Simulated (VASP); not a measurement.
# Mg3CdO4 (P1) in VASP: a series of runs

Mg3CdO4 is run at these levels: PBEsol; tasks: single point.

Everything below comes from runs of VASP 6.6.1. Logs are shortened: lines on timing, memory, paths and dates and some standing lists are left out, and cuts for length are marked.

## 1. The cell of the first run

The typed cell holds 16 atoms: a = 6.491 Å, b = 6.491 Å, c = 6.491 Å, α = 60.00°, β = 60.00°, γ = 60.00°.

## 2. Single point, PBEsol (dynamics (nvt langevin) at 2600 K, volume x 1.1, from the last frame before)

The input, INCAR:

```
SYSTEM = Mg3CdO4
  ALGO = Normal
  EDIFF = 1E-6
  ENCUT = 520
  GGA = PS
  ISIF = 2
  ISMEAR = -1
  LASPH = .True.
  LCHARG = .True.
  LELF = .True.
  LREAL = Auto
  LVHAR = .True.
  LWAVE = .False.
  NBANDS = 56
  NELM = 100
  PREC = Accurate
  SIGMA = 0.2241
```

The input, KPOINTS:

```
Automatic mesh
0
Gamma
  2 2 2
  0.5 0.5 0.5
```

The input, POSCAR:

```
Mg3CdO4
1.0
   -4.5901790849      4.5901790849      0.0000000000
    0.0000000000      4.5901790849     -4.5901790849
   -4.5901790849      0.0000000000     -4.5901790849
Mg Cd O
6 2 8
Direct
    0.0729899627      0.5321742256     -0.0665810624
    0.5232141177     -0.0865527232      0.5425405968
    0.4762615923      0.5177839374      0.0123827413
    0.0816559644     -0.0318637895      0.4486917530
    0.5956132537     -0.0485524630     -0.0254503142
   -0.0031622949      0.4414401840      0.5721960846
    0.5566069325      0.4807275401      0.4794219265
   -0.0048869553     -0.0064947357      0.0102294484
    0.2728327102      0.7175953136      0.2764611089
    0.7501576597      0.2680712402      0.7594285398
    0.7852193636      0.7084996990      0.7447684364
    0.2725258594      0.2247747813      0.2495816566
    0.8167344739      0.2706390049      0.2135185756
    0.2729513330      0.7730939108      0.7182448525
    0.8174517662      0.7293933283      0.2002067856
    0.2186732765      0.2497452668      0.7890582117
```

Potentials or basis: VASP PAW PBE potentials, release 64 (Mg, Cd, O).

On the command line:

```bash
$ cat potpaw_PBE.64/Mg/POTCAR potpaw_PBE.64/Cd/POTCAR potpaw_PBE.64/O/POTCAR > POTCAR
$ mpirun -np 1 vasp_std > vasp.out
```

OUTCAR:

```text
SYSTEM = Mg3CdO4
   EDIFF = 1E-6
   ENCUT = 520
   GGA = PS
   ISIF = 2
   ISMEAR = -1
   LASPH = .True.
   LREAL = Auto
   NELM = 100
   PREC = Accurate

 ion  position               nearest neighbor table
   1  0.073  0.532  0.933-  14 2.03  16 2.06  15 2.15  11 2.25  13 2.38  12 2.42   3 2.86   5 2.92
                             6 2.99   4 3.00   8 3.03   7 3.06   7 3.46   4 3.51   8 3.54   5 3.59
   2  0.523  0.913  0.543-  14 1.83  11 2.15  15 2.48  12 2.51  16 2.69   3 2.83   7 2.93   4 3.04
                             6 3.08   5 3.20   8 3.26   8 3.29   5 3.37   6 3.43   4 3.54   7 3.60
   3  0.476  0.518  0.012-   9 2.15  12 2.30  14 2.30  10 2.31  11 2.33  13 2.53   2 2.83   1 2.86
                             8 3.11   5 3.14   6 3.15   7 3.20   7 3.35   8 3.39   6 3.40   5 3.47
   4  0.082  0.968  0.449-   9 1.96  12 2.07  14 2.14  13 2.32  11 2.56  10 2.81   1 3.00   2 3.04
                             8 3.08   7 3.13   5 3.21   6 3.27   5 3.29   6 3.37   7 3.37   8 3.48
   5  0.596  0.951  0.975-  15 2.05  11 2.19  10 2.23  12 2.54   9 2.58  16 2.66   8 2.87   1 2.92
                             3 3.14   7 3.17   2 3.20   4 3.21   4 3.29   7 3.33   2 3.37   3 3.47
   6  0.997  0.441  0.572-  10 1.95  16 2.02  11 2.04  12 2.50   9 2.54  15 2.61   8 2.88   1 2.99
                             7 3.07   2 3.08   3 3.15   4 3.27   4 3.37   3 3.40   2 3.43   7 3.50
   7  0.557  0.481  0.479-  13 2.20  10 2.20   9 2.25  15 2.34  14 2.45  16 2.64   2 2.93   1 3.06
                             6 3.07   4 3.13   5 3.17   3 3.20   5 3.33   3 3.35   4 3.37   1 3.46
   8  0.995  0.994  0.010-  15 2.06  16 2.21  13 2.25  10 2.28  14 2.37   9 2.50   5 2.87   6 2.88
                             1 3.03   4 3.08   3 3.11   2 3.26   2 3.29   3 3.39   4 3.48   1 3.54
   9  0.273  0.718  0.276-   4 1.96   3 2.15   7 2.25   8 2.50   6 2.54   5 2.58
  10  0.750  0.268  0.759-   6 1.95   7 2.20   5 2.23   8 2.28   3 2.31   4 2.81
  11  0.785  0.708  0.745-   6 2.04   2 2.15   5 2.19   1 2.25   3 2.33   4 2.56
  12  0.273  0.225  0.250-   4 2.07   3 2.30   1 2.42   6 2.50   2 2.51   5 2.54
  13  0.817  0.271  0.214-   7 2.20   8 2.25   4 2.32   1 2.38   3 2.53
  14  0.273  0.773  0.718-   2 1.83   1 2.03   4 2.14   3 2.30   8 2.37   7 2.45
  15  0.817  0.729  0.200-   5 2.05   8 2.06   1 2.15   7 2.34   2 2.48   6 2.61
  16  0.219  0.250  0.789-   6 2.02   1 2.06   8 2.21   7 2.64   5 2.66   2 2.69

  LATTYP: Found a face centered cubic cell.
 ALAT       =     9.1803581698

  Lattice vectors:

 A1 = (  -4.5901790849,   4.5901790849,   0.0000000000)
 A2 = (   0.0000000000,   4.5901790849,  -4.5901790849)
 A3 = (  -4.5901790849,   0.0000000000,  -4.5901790849)

Analysis of symmetry for initial positions (statically):
=====================================================================
 Subroutine PRICEL returns:
 Original cell was already a primitive cell.

 Routine SETGRP: Setting up the symmetry group for a
 face centered cubic supercell.

 Subroutine GETGRP returns: Found  1 space group operations
 (whereof  1 operations were pure point group operations)
 out of a pool of 48 trial point group operations.

The static configuration has the point symmetry C_1 .

Analysis of symmetry for dynamics (positions and initial velocities):
=====================================================================
 Subroutine PRICEL returns:
 Original cell was already a primitive cell.

 Routine SETGRP: Setting up the symmetry group for a
 face centered cubic supercell.

 Subroutine GETGRP returns: Found  1 space group operations
 (whereof  1 operations were pure point group operations)
 out of a pool of 48 trial point group operations.

The dynamic configuration has the point symmetry C_1 .

 Subroutine INISYM returns: Found  1 space group operations
 (whereof  1 operations are pure point group operations),
 and found     1 'primitive' translations

----------------------------------------------------------------------------------------

                                     Primitive cell

  volume of cell :     193.4278

  direct lattice vectors                    reciprocal lattice vectors
    -4.590179085  4.590179085  0.000000000    -0.108928212  0.108928212  0.108928212
     0.000000000  4.590179085 -4.590179085     0.108928212  0.108928212 -0.108928212
    -4.590179085  0.000000000 -4.590179085    -0.108928212 -0.108928212 -0.108928212

  length of vectors
     6.491493516  6.491493516  6.491493516     0.188669197  0.188669197  0.188669197

  position of ions in fractional coordinates (direct lattice)
     0.072989963  0.532174226  0.933418938
     0.523214118  0.913447277  0.542540597
     0.476261592  0.517783937  0.012382741
[... 40 lines left out ...]

 Generating k-lattice:

  Cartesian coordinates                     Fractional coordinates (reciprocal lattice)
    -0.054464106  0.054464106  0.054464106     0.500000000  0.000000000  0.000000000
     0.054464106  0.054464106 -0.054464106     0.000000000  0.500000000  0.000000000
    -0.054464106 -0.054464106 -0.054464106     0.000000000  0.000000000  0.500000000

  Length of vectors
     0.094334599  0.094334599  0.094334599

  Shift w.r.t. Gamma in fractional coordinates (k-lattice)
     0.500000000  0.500000000  0.500000000

 Subroutine IBZKPT returns following result:
 ===========================================

 Found     16 irreducible k-points:

 Following reciprocal coordinates:
            Coordinates               Weight
  0.250000  0.250000  0.250000      2.000000
  0.250000  0.000000  0.000000      2.000000
  0.000000  0.000000 -0.250000      2.000000
  0.000000  0.250000  0.000000      2.000000
 -0.250000  0.250000  0.250000      2.000000
  0.250000 -0.250000  0.250000      2.000000
[... 8 lines left out ...]
  0.000000  0.250000  0.500000      2.000000
  0.500000  0.250000  0.000000      2.000000
   k-points           NKPTS =     16   k-points in BZ     NKDIM =     16   number of bands    NBANDS=     56
   number of dos      NEDOS =    301   number of ions     NIONS =     16
   total plane-waves  NPLWV = 110592
   dimension x,y,z NGX =    48 NGY =   48 NGZ =   48
   dimension x,y,z NGXF=    96 NGYF=   96 NGZF=   96
   ions per type =               6   2   8
   NGX,Y,Z   is equivalent  to a cutoff of  12.29, 12.29, 12.29 a.u.
   NGXF,Y,Z  is equivalent  to a cutoff of  24.59, 24.59, 24.59 a.u.
 SYSTEM =  Mg3CdO4
   PREC   = accura    normal or accurate (medium, high low for compatibility)
   ISTART =      0    job   : 0-new  1-cont  2-samecut
   ICHARG =      2    charge: 1-file 2-atom 10-const
   ISPIN  =      1    spin polarized calculation?
   LNONCOLLINEAR =      F non collinear calculations
   LSORBIT =      F    spin-orbit coupling
   LASPH  =      T    aspherical Exc in radial PAW
   ENCUT  =  520.0 eV  38.22 Ry    6.18 a.u.  12.07 12.07 12.07*2*pi/ulx,y,z
   NELM   =    100;   NELMIN=  2; NELMDL= -5     # of ELM steps
   EDIFF  = 0.1E-05   stopping-criterion for ELM
   LREAL  =      T    real-space projection
   EDIFFG = 0.1E-04   stopping-criterion for IOM
   NSW    =      0    number of steps for IOM
   IBRION =     -1    ionic relax: 0-MD 1-quasi-New 2-CG
   NFREE  =      0    steps in history (QN), initial steepest desc. (CG)
   ISIF   =      2    stress and relaxation
   ISYM   =      2    0-nonsym 1-usesym 2-fastsym
   POTIM  = 0.5000    time-step for ionic-motion
   TEBEG  =    0.0;   TEEND  =   0.0 temperature during run
   PSTRESS=    0.0 pullay stress
   NELECT =      84.0000    total number of electrons
   NUPDOWN=      -1.0000    fix difference up-down
   EMIN   =  10.00;   EMAX   =-10.00  energy-range for DOS
   EFERMI =   0.00;   METHOD = LEGACY
   ISMEAR =    -1;   SIGMA  =   0.22  broadening in eV -4-tet -1-fermi 0-gaus
   EFERMI_NEDOS =   21; number of points for ismear=-14 and -15
   IALGO  =     38    algorithm
   IMIX   =      4    mixing-type and parameters
     AMIX     =   0.40;   BMIX     =  1.00
     AMIX_MAG =   1.60;   BMIX_MAG =  1.00
  volume/ion in A,a.u.               =      12.09        81.58
  Fermi-wavevector in a.u.,A,eV,Ry     =   1.239733  2.342756 20.911323  1.536939
  Thomas-Fermi vector in A             =   2.374204
   LORBIT       =      0    0 simple, 1 ext, 2 COOP (PROOUT), +10 PAW based schemes
   GGA     = PS    functional components
   LHFCALC =     F    Hartree Fock is set to
   AEXX    =    0.0000 exact exchange contribution
   IVDW    =     0    specifies the selected vdW correction
   LEPSILON=     F    determine dielectric tensor
   LRPA    =     F    only Hartree local field effects (RPA)
 non-spin polarized calculation
  energy-cutoff  :      520.00
  volume of cell :      193.43
 maximum number of plane-waves:      5212
   NGX = 25   NGY = 25   NGZ = 25

 number of electron      84.0000000 magnetization

 Free energy of the ion-electron system (eV)
  ---------------------------------------------------
  ext. energy  EPLUGINS =         0.00000000
  ---------------------------------------------------
  free energy    TOTEN  =       -85.78325654 eV

  energy without entropy =      -85.73191218  energy(sigma->0) =      -85.75758436

 E-fermi :   3.5155     XC(G=0): -10.6424

 val. band max:        2.5539988324   @ k =   0.5000  -0.2500   0.5000
 cond. band min:       4.1868418767   @ k =   0.2500   0.2500   0.2500
 fundamental gap:      1.6328430442
 Fermi energy:         3.5155233295

 k-point     1 :       0.2500    0.2500    0.2500
  band No.  band energies     occupation
      1     -15.6207      2.00000
      2     -14.9447      2.00000
      3     -14.7102      2.00000
      4     -14.5247      2.00000
      5     -14.1229      2.00000
      6     -13.6601      2.00000
[... 901 lines left out ...]
     53      10.4084      0.00000
     54      10.6320      0.00000
 [bands above 54 left out]

------------------------ aborting loop because EDIFF is reached ----------------------------------------

  FORCE on cell =-STRESS in cart. coord.  units (eV):
  Direction    XX          YY          ZZ          XY          YZ          ZX
  --------------------------------------------------------------------------------------
  -------------------------------------------------------------------------------------
  Total      -10.0583091     -4.6461230    -10.3157126     -1.3215899     -0.2673561      0.4386470
  in kB      -83.3137485    -38.4841945    -85.4458412    -10.9468311     -2.2145311      3.6333473
  external PRESSURE =     -69.0812614 kB  Pullay stress =       0.0000000 kB

 VOLUME and BASIS-vectors are now :
 -----------------------------------------------------------------------------
  energy-cutoff  :      520.00
  volume of cell :      193.43
      direct lattice vectors                 reciprocal lattice vectors
    -4.590179085  4.590179085  0.000000000    -0.108928212  0.108928212  0.108928212
     0.000000000  4.590179085 -4.590179085     0.108928212  0.108928212 -0.108928212
    -4.590179085  0.000000000 -4.590179085    -0.108928212 -0.108928212 -0.108928212

 POSITION                                       TOTAL-FORCE (eV/Angst)
 -----------------------------------------------------------------------------------
     -4.61960      2.77781     -6.72734        -0.803007     -2.936829      0.293980
     -4.89201      6.59453     -6.68325         0.817778      3.212392     -0.357317
     -2.24297      4.56285     -2.43356        -1.960673     -0.696435      0.364340
     -2.43439      4.81873     -6.50349         1.418843      0.922370     -0.415581
     -7.20733      7.10129     -8.84067         1.079356     -0.319722     -1.212171
     -7.20215      6.60195     -4.65277        -0.120839      1.568684      1.001028
[... 8 lines left out ...]
     -4.67124      7.10030     -4.26703         0.305251     -1.421715     -0.396830
     -4.62567      2.15013     -4.76829        -0.450924      1.406043      1.395508
 -----------------------------------------------------------------------------------
    total drift:                               -0.004726      0.003983     -0.001107

  FREE ENERGIE OF THE ION-ELECTRON SYSTEM (eV)
  ---------------------------------------------------
  free  energy   TOTEN  =       -85.7832565449 eV

  energy  without entropy=      -85.7319121805  energy(sigma->0) =      -85.75758436
```

It took 4 min on 1 thread of Intel Xeon Platinum 8375C at 2.90GHz (Ice Lake), shared host; peak memory 0.38 GiB.

What came out:

| Quantity | Value |
| --- | --- |
| Free energy | -85.7833 eV |
| Pressure | -6.9 GPa |
| Largest force | 3.334 eV/Å |
| Band gap on the k mesh | 1.63 eV, indirect (least direct gap 1.66 eV) |

Forces on the atoms (eV/Å):
```
Mg  -0.803 -2.937  0.294
Mg   0.818  3.212 -0.357
Mg  -1.961 -0.696  0.364
Mg   1.419  0.922 -0.416
Mg   1.079 -0.320 -1.212
Mg  -0.121  1.569  1.001
Cd   0.341 -0.910  1.154
Cd  -0.988  1.808 -1.428
O    0.399  0.354  1.068
O    0.263 -1.158  0.045
O    1.166  0.400 -1.410
O   -0.693  0.893 -0.099
O   -0.288 -1.179 -0.291
O   -0.486 -1.942  0.288
O    0.305 -1.422 -0.397
O   -0.451  1.406  1.396
```

Caveat: the k points lie up to 0.59 Å⁻¹ apart; the PAW data sets were made with another functional, which shifts forces and pressure a little.

## 3. Single point, PBEsol (dynamics (nvt langevin) at 2600 K, volume x 1.1, from the last frame before)

The input, INCAR:

```
PREC = Accurate
ENCUT = 520
EDIFF = 1E-6
ISMEAR = -1
SIGMA = 0.2241
LREAL = Auto
LASPH = True
NELM = 100
ALGO = Normal
ISIF = 2
LWAVE = False
LCHARG = False
GGA = PS
NBANDS = 56
```

KPOINTS is that of step 2.

The input, POSCAR:

```
Mg3CdO4
1.0
   -4.5901790849      4.5901790849      0.0000000000
    0.0000000000      4.5901790849     -4.5901790849
   -4.5901790849      0.0000000000     -4.5901790849
Mg Cd O
6 2 8
Direct
    0.0866089302      0.5400853549     -0.0717145222
    0.4571574357      0.0185083193      0.5430776129
    0.5419577219      0.4425236930      0.0616043502
    0.0749982721      0.0052500130      0.3662879964
    0.6574904691     -0.0339954057     -0.0682452676
    0.0376101884      0.4197002915      0.5216331336
    0.5992200847      0.4488067812      0.4591055079
    0.0497208270     -0.0454926695      0.0070017965
    0.3211119812      0.6929597824      0.2462504140
    0.7639820659      0.2920588664      0.7480079615
    0.8145752989      0.8089589603      0.6805169128
    0.2901727744      0.2432266758      0.2733941262
    0.8239019502      0.2262132873      0.1670842217
    0.1936825304      0.8261380286      0.7072346067
    0.8503253202      0.6829449226      0.1960111977
    0.2769718733      0.2536178825      0.6987907096
```

Potentials or basis: VASP PAW PBE potentials, release 64 (Mg, Cd, O).

On the command line:

```bash
$ cat potpaw_PBE.64/Mg/POTCAR potpaw_PBE.64/Cd/POTCAR potpaw_PBE.64/O/POTCAR > POTCAR
$ mpirun -np 1 vasp_std > vasp.out
```

Wall time 3.9 min (1 thread of Intel Xeon Platinum 8375C at 2.90GHz (Ice Lake), shared host); peak memory 0.38 GiB.

The run converged. Its results:

- Free energy: -84.8511 eV
- Pressure: 0.0 GPa
- Largest force: 3.160 eV/Å
- Band gap on the k mesh: 1.99 eV, indirect (least direct gap 2.10 eV)

Forces on the atoms (eV/Å):
```
Mg   0.564 -1.211  1.657
Mg  -1.019 -0.488  2.851
Mg   1.452  0.102  0.658
Mg  -2.223 -0.886 -0.745
Mg   0.193 -0.158 -0.415
Mg   1.208  1.654 -1.113
Cd   0.601 -0.318 -0.929
Cd  -0.371  0.538  1.010
O    0.688  0.912 -0.079
O    0.378 -1.694 -0.700
O    0.997 -0.981  0.431
O    0.981  0.070  1.748
O   -1.714  0.558 -2.596
O   -0.830  1.828  1.624
O    0.543 -0.743 -0.760
O   -1.448  0.817 -2.643
```

Stress tensor (GPa, compression positive):
```
-1.81 -0.82  1.27
-0.82 -3.61 -0.60
 1.27 -0.60  5.48
```

Levels at points of the mesh, in eV from the valence-band top:
```
           k point  band 39  band 40  band 41  band 42  band 43  band 44  band 45  band 46
(0.25, 0.25, 0.25)    -0.66    -0.61    -0.46    -0.20     2.04     4.44     5.04     5.27
```

Caveat: the k points lie up to 0.59 Å⁻¹ apart; the PAW data sets were made with another functional, which shifts forces and pressure a little. A k mesh can miss the band edges.

(Continued in part 2 of 2.)
